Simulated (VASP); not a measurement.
# Pb (Fm-3m) in VASP: further runs

The runs below take Pb through single point, relaxation of cell and atoms, with PBEsol.

All numbers are computed with VASP 6.6.1; they aren't measurements. Logs are shortened: lines on timing, memory, paths and dates and some standing lists are left out, and cuts for length are marked.

### 1 The cell of the first run

The structure is cubic, space group Fm-3m (No. 225). The conventional cell has a = 4.924 Å, b = 4.924 Å, c = 4.924 Å, α = 90.00°, β = 90.00°, γ = 90.00°. Within 4.6 Å of Pb (site symmetry m-3m) lie 12 Pb at 3.48 Å.

### 2 Single point, PBEsol

INCAR

```
PREC = Accurate
ENCUT = 520
EDIFF = 1E-6
ISMEAR = 1
SIGMA = 0.2
LREAL = False
LASPH = True
NELM = 80
ALGO = Normal
ISIF = 2
LWAVE = False
LCHARG = False
GGA = PS
NBANDS = 13
```

KPOINTS

```
Automatic mesh
0
Gamma
  10 10 10
```

POSCAR

```
Pb
1.0
    0.0000000000      2.4620632823      2.4620632823
    2.4620632823      0.0000000000      2.4620632823
    2.4620632823      2.4620632823      0.0000000000
Pb
1
Direct
    0.0000000000      0.0000000000      0.0000000000
```

Potentials or basis: VASP PAW PBE potentials, release 64 (Pb_d).

Command:

```bash
> cat potpaw_PBE.64/Pb_d/POTCAR > POTCAR
> mpirun -np 1 vasp_std > vasp.out
```

OUTCAR:

```text
PREC = Accurate
   ENCUT = 520
   EDIFF = 1E-6
   ISMEAR = 1
   LREAL = False
   LASPH = True
   NELM = 80
   ISIF = 2
   GGA = PS

 ion  position               nearest neighbor table
   1  0.000  0.000  0.000-

  LATTYP: Found a face centered cubic cell.
 ALAT       =     4.9241265646

  Lattice vectors:

 A1 = (   0.0000000000,   2.4620632823,   2.4620632823)
 A2 = (   2.4620632823,   0.0000000000,   2.4620632823)
 A3 = (   2.4620632823,   2.4620632823,   0.0000000000)

Analysis of symmetry for initial positions (statically):
=====================================================================
 Subroutine PRICEL returns:
 Original cell was already a primitive cell.

 Routine SETGRP: Setting up the symmetry group for a
 face centered cubic supercell.

 Subroutine GETGRP returns: Found 48 space group operations
 (whereof 48 operations were pure point group operations)
 out of a pool of 48 trial point group operations.

The static configuration has the point symmetry O_h .

Analysis of symmetry for dynamics (positions and initial velocities):
=====================================================================
 Subroutine PRICEL returns:
 Original cell was already a primitive cell.

 Routine SETGRP: Setting up the symmetry group for a
 face centered cubic supercell.

 Subroutine GETGRP returns: Found 48 space group operations
 (whereof 48 operations were pure point group operations)
 out of a pool of 48 trial point group operations.

The dynamic configuration has the point symmetry O_h .

 Subroutine INISYM returns: Found 48 space group operations
 (whereof 48 operations are pure point group operations),
 and found     1 'primitive' translations

----------------------------------------------------------------------------------------

                                     Primitive cell

  volume of cell :      29.8489

  direct lattice vectors                    reciprocal lattice vectors
     0.000000000  2.462063282  2.462063282    -0.203081701  0.203081701  0.203081701
     2.462063282  0.000000000  2.462063282     0.203081701 -0.203081701  0.203081701
     2.462063282  2.462063282  0.000000000     0.203081701  0.203081701 -0.203081701

  length of vectors
     3.481883285  3.481883285  3.481883285     0.351747825  0.351747825  0.351747825

  position of ions in fractional coordinates (direct lattice)
     0.000000000  0.000000000  0.000000000

  ion indices of the primitive-cell ions
   primitive index   ion index
                 1           1

[... 82 lines left out ...]
   NELECT =      14.0000    total number of electrons
   NUPDOWN=      -1.0000    fix difference up-down
   EMIN   =  10.00;   EMAX   =-10.00  energy-range for DOS
   EFERMI =   0.00;   METHOD = LEGACY
   ISMEAR =     1;   SIGMA  =   0.20  broadening in eV -4-tet -1-fermi 0-gaus
   EFERMI_NEDOS =   21; number of points for ismear=-14 and -15
   IALGO  =     38    algorithm
   IMIX   =      4    mixing-type and parameters
     AMIX     =   0.40;   BMIX     =  1.00
     AMIX_MAG =   1.60;   BMIX_MAG =  1.00
  volume/ion in A,a.u.               =      29.85       201.43
  Fermi-wavevector in a.u.,A,eV,Ry     =   1.271964  2.403664 22.012778  1.617894
  Thomas-Fermi vector in A             =   2.404869
   LORBIT       =      0    0 simple, 1 ext, 2 COOP (PROOUT), +10 PAW based schemes
   GGA     = PS    functional components
   LHFCALC =     F    Hartree Fock is set to
   AEXX    =    0.0000 exact exchange contribution
   IVDW    =     0    specifies the selected vdW correction
   LEPSILON=     F    determine dielectric tensor
   LRPA    =     F    only Hartree local field effects (RPA)
 non-spin polarized calculation
 Methfessel and Paxton  Order N= 1 SIGMA  =   0.20
  energy-cutoff  :      520.00
  volume of cell :       29.85
 maximum number of plane-waves:       821
 NGX is ok and might be reduce to    28
   NGX = 13   NGY = 13   NGZ = 13

 number of electron      13.9999999 magnetization

 Free energy of the ion-electron system (eV)
  ---------------------------------------------------
  ext. energy  EPLUGINS =         0.00000000
  ---------------------------------------------------
  free energy    TOTEN  =        -3.99905207 eV

  energy without entropy =       -3.99865977  energy(sigma->0) =       -3.99892130

 E-fermi :   7.3209     XC(G=0): -10.4183

 val. band max:        6.9922269482   @ k =  -0.4000   0.4000   0.1000
 cond. band min:       7.3395651855   @ k =  -0.3000   0.3000   0.1000
 fundamental gap:      0.3473382373
 Fermi energy:         7.3209355628

 k-point     1 :       0.0000    0.0000    0.0000
  band No.  band energies     occupation
      1      -9.7279      2.00000
      2      -9.7279      2.00000
      3      -9.7279      2.00000
      4      -9.5791      2.00000
      5      -9.5791      2.00000
      6      -4.6007      2.00000
      7      14.8120      0.00000
      8      14.8120      0.00000
      9      14.8120      0.00000
     10      17.0508      0.00000
     11      18.7942      0.00000
     12      19.8721      0.00000
     13      19.8721      0.00000
[... 354 lines left out ...]
  band No.  band energies     occupation
      1      -9.8482      2.00000
      2      -9.7437      2.00000
      3      -9.5167      2.00000
      4      -9.4870      2.00000
      5      -9.4450      2.00000
      6      -1.3671      2.00000
      7       6.5887      2.00000
      8       9.3316     -0.00000
      9      10.2043     -0.00000
     10      13.7981      0.00000
     11      15.3297      0.00000
     12      24.1376      0.00000
     13      24.2525      0.00000

 [... further k-points ...]

------------------------ aborting loop because EDIFF is reached ----------------------------------------

  FORCE on cell =-STRESS in cart. coord.  units (eV):
  Direction    XX          YY          ZZ          XY          YZ          ZX
  --------------------------------------------------------------------------------------
  -------------------------------------------------------------------------------------
  Total       -0.0171492     -0.0171492     -0.0171492     -0.0000000     -0.0000000     -0.0000000
  in kB       -0.9205073     -0.9205073     -0.9205073     -0.0000000     -0.0000000     -0.0000000
  external PRESSURE =      -0.9205073 kB  Pullay stress =       0.0000000 kB

 VOLUME and BASIS-vectors are now :
 -----------------------------------------------------------------------------
  energy-cutoff  :      520.00
  volume of cell :       29.85
      direct lattice vectors                 reciprocal lattice vectors
     0.000000000  2.462063282  2.462063282    -0.203081701  0.203081701  0.203081701
     2.462063282  0.000000000  2.462063282     0.203081701 -0.203081701  0.203081701
     2.462063282  2.462063282  0.000000000     0.203081701  0.203081701 -0.203081701

 POSITION                                       TOTAL-FORCE (eV/Angst)
 -----------------------------------------------------------------------------------
      0.00000      0.00000      0.00000         0.000000     -0.000000      0.000000
 -----------------------------------------------------------------------------------
    total drift:                               -0.000000     -0.000000     -0.000000

  FREE ENERGIE OF THE ION-ELECTRON SYSTEM (eV)
  ---------------------------------------------------
  free  energy   TOTEN  =        -3.9990520687 eV

  energy  without entropy=       -3.9986597659  energy(sigma->0) =       -3.99892130
```

It took 8.6 s on 1 thread of Intel Xeon Platinum 8488C (Sapphire Rapids), shared host; peak memory 0.16 GiB.

What came out:

```yaml
Free_energy: -3.9991 eV
Pressure: -0.1 GPa
Band_gap_on_the_k_mesh: zero (bands 7 and 8 overlap by 9.18 eV)
```

Caveat: the PAW data sets were made with another functional, which shifts forces and pressure a little; spin-orbit coupling is left out, which moves the levels of the heavy elements.

### 3 Relaxation of cell and atoms, PBEsol

This run uses another cell than the first one, of 31.83 Å³/atom.

INCAR

```
SYSTEM = Pb
  PREC = Accurate
  ENCUT = 600
  EDIFF = 1E-6
  ISMEAR = 1
  SIGMA = 0.2
  LREAL = .FALSE.
  LASPH = .TRUE.
  NELM = 60
  ALGO = Fast
  ISIF = 3
  LWAVE = .FALSE.
  LCHARG = .FALSE.
  GGA = PS
  IBRION = 2
  NSW = 80
  EDIFFG = -0.001
```

KPOINTS

```
Automatic mesh
0
G
  10 10 10
  0 0 0
```

POSCAR

```
Pb
1.0
    0.0000000000      2.5154748413      2.5154748413
    2.5154748413      0.0000000000      2.5154748413
    2.5154748413      2.5154748413      0.0000000000
Pb
1
Direct
    0.0000000000      0.0000000000      0.0000000000
```

Potentials or basis: VASP PAW PBE potentials, release 64 (Pb_d).

Command:

```bash
> cat potpaw_PBE.64/Pb_d/POTCAR > POTCAR
> mpirun -np 1 vasp_std > vasp.out
```

Run time: 80 s. Hardware: 1 thread of Intel Xeon Platinum 8488C (Sapphire Rapids), shared host; peak memory 0.17 GiB.

Results (log left out):

```
Free energy                           : -3.9993 eV
Relaxed volume                        : 29.85 Å³/atom
Relaxed cell                          : a = 3.482 Å, b = 3.482 Å, c = 3.482 Å, α = 60.00°, β = 60.00°, γ = 60.00°
Space group after relaxing (to 0.1 Å) : Fm-3m (No. 225)
Energy gained by relaxing             : 17.4 meV/atom
Ionic steps                           : 24
Pressure after relaxing               : 0.0 GPa
Band gap on the k mesh                : zero (bands 7 and 8 overlap by 9.18 eV)
```

The path:
```csv
step,energy change (eV),largest force (eV/Å),pressure (GPa),volume (Å³)
1,0.0000,0.0000,-2.57,31.83
2,-0.0169,0.0000,0.52,29.54
3,-0.0174,0.0000,0.03,29.84
4,-0.0174,0.0000,-0.02,29.88
5,-0.0174,0.0000,-0.04,29.88
6,-0.0174,0.0000,-0.04,29.88
7,-0.0174,0.0000,-0.04,29.88
8,-0.0174,0.0000,-0.04,29.88
9,-0.0174,0.0000,-0.04,29.88
10,-0.0174,0.0000,-0.04,29.88
11,-0.0174,0.0000,-0.04,29.88
12,-0.0174,0.0000,-0.04,29.88
13,-0.0174,0.0000,-0.05,29.88
14,-0.0174,0.0000,-0.04,29.88
15,-0.0174,0.0000,-0.05,29.88
16,-0.0174,0.0000,-0.05,29.88
17,-0.0174,0.0000,-0.06,29.88
18,-0.0174,0.0000,-0.03,29.87
19,-0.0174,0.0000,-0.03,29.87
20,-0.0174,0.0000,-0.02,29.86
21,-0.0174,0.0000,0.01,29.83
22,-0.0174,0.0000,0.03,29.84
23,-0.0174,0.0000,0.02,29.85
24,-0.0174,0.0000,0.00,29.85
```

Final structure:
```cif
data_structure
_symmetry_space_group_name_H-M 'P 1'
_symmetry_Int_Tables_number 1
_cell_length_a 3.4820
_cell_length_b 3.4820
_cell_length_c 3.4820
_cell_angle_alpha 60.000
_cell_angle_beta 60.000
_cell_angle_gamma 60.000
_cell_volume 29.85
loop_
_atom_site_label
_atom_site_type_symbol
_atom_site_fract_x
_atom_site_fract_y
_atom_site_fract_z
_atom_site_occupancy
Pb1 Pb 0.00000 0.00000 0.00000 1
```

Levels at points of the mesh, in eV from the Fermi level:
```
           k point  band 5  band 6  band 7  band 8  band 9  band 10
(0.00, 0.00, 0.00)  -16.90  -11.92    7.49    7.49    7.49     9.73
(0.50, 0.00, 0.00)  -16.76   -8.20   -4.34    5.61    5.61     9.20
(0.50, 0.50, 0.00)  -16.72   -6.75   -3.39    2.01    2.01     5.37
```

Caveat: the PAW data sets were made with another functional, which shifts forces and pressure a little; spin-orbit coupling is left out, which moves the levels of the heavy elements.

The gap in the log of VASP goes by the Fermi energy; the results here count the filled bands.